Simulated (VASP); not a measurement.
# YIn5Rh (P4/mmm) in VASP: a series of runs, part 2 of 2

VASP 6.6.1.

## (3) Single point, PBEsol (20.23 Å³/atom)

This run uses another cell than the first one, of 20.23 Å³/atom.

Input file INCAR:

```
PREC = Accurate ; ENCUT = 520
EDIFF = 1E-6 ; ISMEAR = 0
SIGMA = 0.1 ; LREAL = F
LASPH = T ; NELM = 100
ALGO = Fast ; ISIF = 2
LWAVE = F ; LCHARG = F
GGA = PS ; NBANDS = 54
```

Input file KPOINTS:

```
Automatic mesh
0
Gamma
  8 8 6
```

Input file POSCAR:

```
YIn5Rh
1.0
    4.4435679845      0.0000000000      0.0000000000
    0.0000000000      4.4435679845      0.0000000000
    0.0000000000      0.0000000000      7.1732294908
Y In Rh
1 5 1
Direct
    0.0000000000      0.0000000000      0.0000000000
    0.0000000000      0.5000000000      0.2972929897
    0.0000000000      0.5000000000      0.7027070103
    0.5000000000      0.0000000000      0.2972929897
    0.5000000000      0.0000000000      0.7027070103
    0.5000000000      0.5000000000      0.0000000000
    0.0000000000      0.0000000000      0.5000000000
```

Potentials or basis: VASP PAW PBE potentials, release 64 (Y_sv, In_d, Rh_pv).

Run with:

```
$ cat potpaw_PBE.64/Y_sv/POTCAR potpaw_PBE.64/In_d/POTCAR potpaw_PBE.64/Rh_pv/POTCAR > POTCAR
$ mpirun -np 1 vasp_std > vasp.out
```

OUTCAR:

```text
PREC = Accurate
   ENCUT = 520
   EDIFF = 1E-6
   ISMEAR = 0
   LREAL = F
   LASPH = T
   NELM = 100
   ISIF = 2
   GGA = PS

 ion  position               nearest neighbor table
   1  0.000  0.000  0.000-   2 3.08   3 3.08   4 3.08   5 3.08   2 3.08   3 3.08   4 3.08   5 3.08
                             6 3.14   6 3.14   6 3.14   6 3.14   7 3.59   7 3.59
   2  0.000  0.500  0.297-   7 2.66   7 2.66   3 2.91   1 3.08   1 3.08   6 3.08   6 3.08   4 3.14
                             4 3.14   4 3.14   4 3.14
   3  0.000  0.500  0.703-   7 2.66   7 2.66   2 2.91   1 3.08   1 3.08   6 3.08   6 3.08   5 3.14
                             5 3.14   5 3.14   5 3.14
   4  0.500  0.000  0.297-   7 2.66   7 2.66   5 2.91   1 3.08   6 3.08   1 3.08   6 3.08   2 3.14
                             2 3.14   2 3.14   2 3.14
   5  0.500  0.000  0.703-   7 2.66   7 2.66   4 2.91   1 3.08   6 3.08   1 3.08   6 3.08   3 3.14
                             3 3.14   3 3.14   3 3.14
   6  0.500  0.500  0.000-   2 3.08   3 3.08   4 3.08   5 3.08   4 3.08   5 3.08   2 3.08   3 3.08
                             1 3.14   1 3.14   1 3.14   1 3.14
   7  0.000  0.000  0.500-   2 2.66   3 2.66   4 2.66   5 2.66   2 2.66   3 2.66   4 2.66   5 2.66
                             1 3.59   1 3.59

  LATTYP: Found a simple tetragonal cell.
 ALAT       =     4.4435679845
 C/A-ratio  =     1.6142949800

  Lattice vectors:

 A1 = (   4.4435679845,   0.0000000000,   0.0000000000)
 A2 = (   0.0000000000,   4.4435679845,   0.0000000000)
 A3 = (   0.0000000000,   0.0000000000,   7.1732294908)

Analysis of symmetry for initial positions (statically):
=====================================================================
 Subroutine PRICEL returns:
 Original cell was already a primitive cell.

 Routine SETGRP: Setting up the symmetry group for a
 simple tetragonal supercell.

 Subroutine GETGRP returns: Found 16 space group operations
 (whereof 16 operations were pure point group operations)
 out of a pool of 16 trial point group operations.

The static configuration has the point symmetry D_4h.

Analysis of symmetry for dynamics (positions and initial velocities):
=====================================================================
[... 143 lines left out ...]
  Thomas-Fermi vector in A             =   2.534361
   LORBIT       =      0    0 simple, 1 ext, 2 COOP (PROOUT), +10 PAW based schemes
   GGA     = PS    functional components
   LHFCALC =     F    Hartree Fock is set to
   AEXX    =    0.0000 exact exchange contribution
   IVDW    =     0    specifies the selected vdW correction
   LEPSILON=     F    determine dielectric tensor
   LRPA    =     F    only Hartree local field effects (RPA)
 non-spin polarized calculation
 RMM-DIIS sequential band-by-band and
 Gauss-broadening in eV      SIGMA  =   0.10
  energy-cutoff  :      520.00
  volume of cell :      141.64
 maximum number of plane-waves:      3839
 NGX is ok and might be reduce to    36
   NGX = 17   NGY = 17   NGZ = 27

 number of electron      91.0000010 magnetization

 Free energy of the ion-electron system (eV)
  ---------------------------------------------------
  ext. energy  EPLUGINS =         0.00000000
  ---------------------------------------------------
  free energy    TOTEN  =       -32.79639338 eV

  energy without entropy =      -32.78574211  energy(sigma->0) =      -32.79106774

 E-fermi :   9.4478     XC(G=0): -11.6229

 val. band max:        9.3617993368   @ k =   0.0000   0.0000   0.5000
 cond. band min:       9.4543025706   @ k =   0.2500   0.0000   0.1667
 fundamental gap:      0.0925032338
 Fermi energy:         9.4478478619

 k-point     1 :       0.0000    0.0000    0.0000
  band No.  band energies     occupation
      1     -36.7903      2.00000
      2     -36.7903      2.00000
      3     -36.7560      2.00000
      4     -32.9344      2.00000
      5     -13.1073      2.00000
      6     -13.0876      2.00000
[... 1357 lines left out ...]
     53      13.2734      0.00000
     54      13.7874      0.00000

 [... further k-points ...]
[... 5 lines left out ...]
  --------------------------------------------------------------------------------------
  -------------------------------------------------------------------------------------
  Total        8.5722822      8.5722822      8.5567764      0.0000000     -0.0000000     -0.0000000
  in kB       96.9680498     96.9680498     96.7926506      0.0000000     -0.0000000     -0.0000000
  external PRESSURE =      96.9095834 kB  Pullay stress =       0.0000000 kB

 VOLUME and BASIS-vectors are now :
 -----------------------------------------------------------------------------
  energy-cutoff  :      520.00
  volume of cell :      141.64
      direct lattice vectors                 reciprocal lattice vectors
     4.443567984  0.000000000  0.000000000     0.225044380  0.000000000  0.000000000
     0.000000000  4.443567984  0.000000000     0.000000000  0.225044380  0.000000000
     0.000000000  0.000000000  7.173229491     0.000000000  0.000000000  0.139407223

 POSITION                                       TOTAL-FORCE (eV/Angst)
 -----------------------------------------------------------------------------------
      0.00000      0.00000      0.00000        -0.000000     -0.000000     -0.000000
      0.00000      2.22178      2.13255         0.000000     -0.000000     -0.004604
      0.00000      2.22178      5.04068         0.000000      0.000000      0.004604
      2.22178      0.00000      2.13255        -0.000000      0.000000     -0.004604
      2.22178      0.00000      5.04068        -0.000000     -0.000000      0.004604
      2.22178      2.22178      0.00000        -0.000000     -0.000000     -0.000000
      0.00000      0.00000      3.58661        -0.000000     -0.000000     -0.000000
 -----------------------------------------------------------------------------------
    total drift:                                0.000000      0.000000      0.000000

  FREE ENERGIE OF THE ION-ELECTRON SYSTEM (eV)
  ---------------------------------------------------
  free  energy   TOTEN  =       -32.7963933776 eV

  energy  without entropy=      -32.7857421062  energy(sigma->0) =      -32.79106774
```

OSZICAR:

```text
N       E                     dE             d eps       ncg     rms          rms(c)
DAV:   1     0.114184826396E+04    0.11418E+04   -0.43899E+04  6504   0.242E+03
DAV:   2     0.123093473578E+03   -0.10188E+04   -0.99764E+03  6480   0.646E+02
DAV:   3    -0.241220940573E+02   -0.14722E+03   -0.14296E+03  6878   0.246E+02
[... 25 lines left out ...]
RMM:  29    -0.327963892403E+02   -0.18750E-05   -0.20596E-05  3892   0.538E-03    0.532E-03
RMM:  30    -0.327963906447E+02   -0.14044E-05   -0.16201E-05  3581   0.475E-03    0.345E-03
RMM:  31    -0.327963917607E+02   -0.11160E-05   -0.12536E-05  3826   0.436E-03    0.302E-03
RMM:  32    -0.327963926582E+02   -0.89753E-06   -0.10058E-05  4213   0.428E-03    0.847E-04
RMM:  33    -0.327963933776E+02   -0.71935E-06   -0.78024E-06  3430   0.360E-03
   1 F= -.32796393E+02 E0= -.32791068E+02  d E =-.106513E-01
```

stdout:

```text
POSCAR found type information on POSCAR Y InRh
 POSCAR found :  3 types and       7 ions
 scaLAPACK will be used
 -----------------------------------------------------------------------------
|                                                                             |
|                                                                             |
|     You enforced a specific xc type in the INCAR file but a different       |
[... 28 lines left out ...]
WARNING in EDDRMM: call to ZHEGV failed, returncode =   8  4     49
WARNING in EDDRMM: call to ZHEGV failed, returncode =   6  3     43
WARNING in EDDRMM: call to ZHEGV failed, returncode =   6  3     53
WARNING in EDDRMM: call to ZHEGV failed, returncode =   8  4     52
WARNING in EDDRMM: call to ZHEGV failed, returncode =   6  3     49
WARNING in EDDRMM: call to ZHEGV failed, returncode =   6  3     49
WARNING in EDDRMM: call to ZHEGV failed, returncode =   6  3     46
```

Wall time 10 min (1 thread of AMD EPYC 9R45 (Zen 5), shared host); peak memory 0.51 GiB.

What came out:

| Property | Result |
| --- | --- |
| Free energy | -32.7964 eV |
| Pressure | 9.7 GPa |
| Largest force | 0.005 eV/Å |
| Band gap on the k mesh | zero (an odd number of electrons rules out a gap without spin polarisation) |

Forces in eV/Å, atoms in the order of the input:
```
Y    0.000  0.000  0.000
In   0.000  0.000 -0.005
In   0.000  0.000  0.005
In   0.000  0.000 -0.005
In   0.000  0.000  0.005
In   0.000  0.000  0.000
Rh   0.000  0.000  0.000
```

Caveat: the cell stands under pressure; the PAW data sets were made with another functional, which shifts forces and pressure a little; spin-orbit coupling is left out, which moves the levels of the heavy elements.

The gap in the log of VASP goes by the Fermi energy; the results here count the filled bands.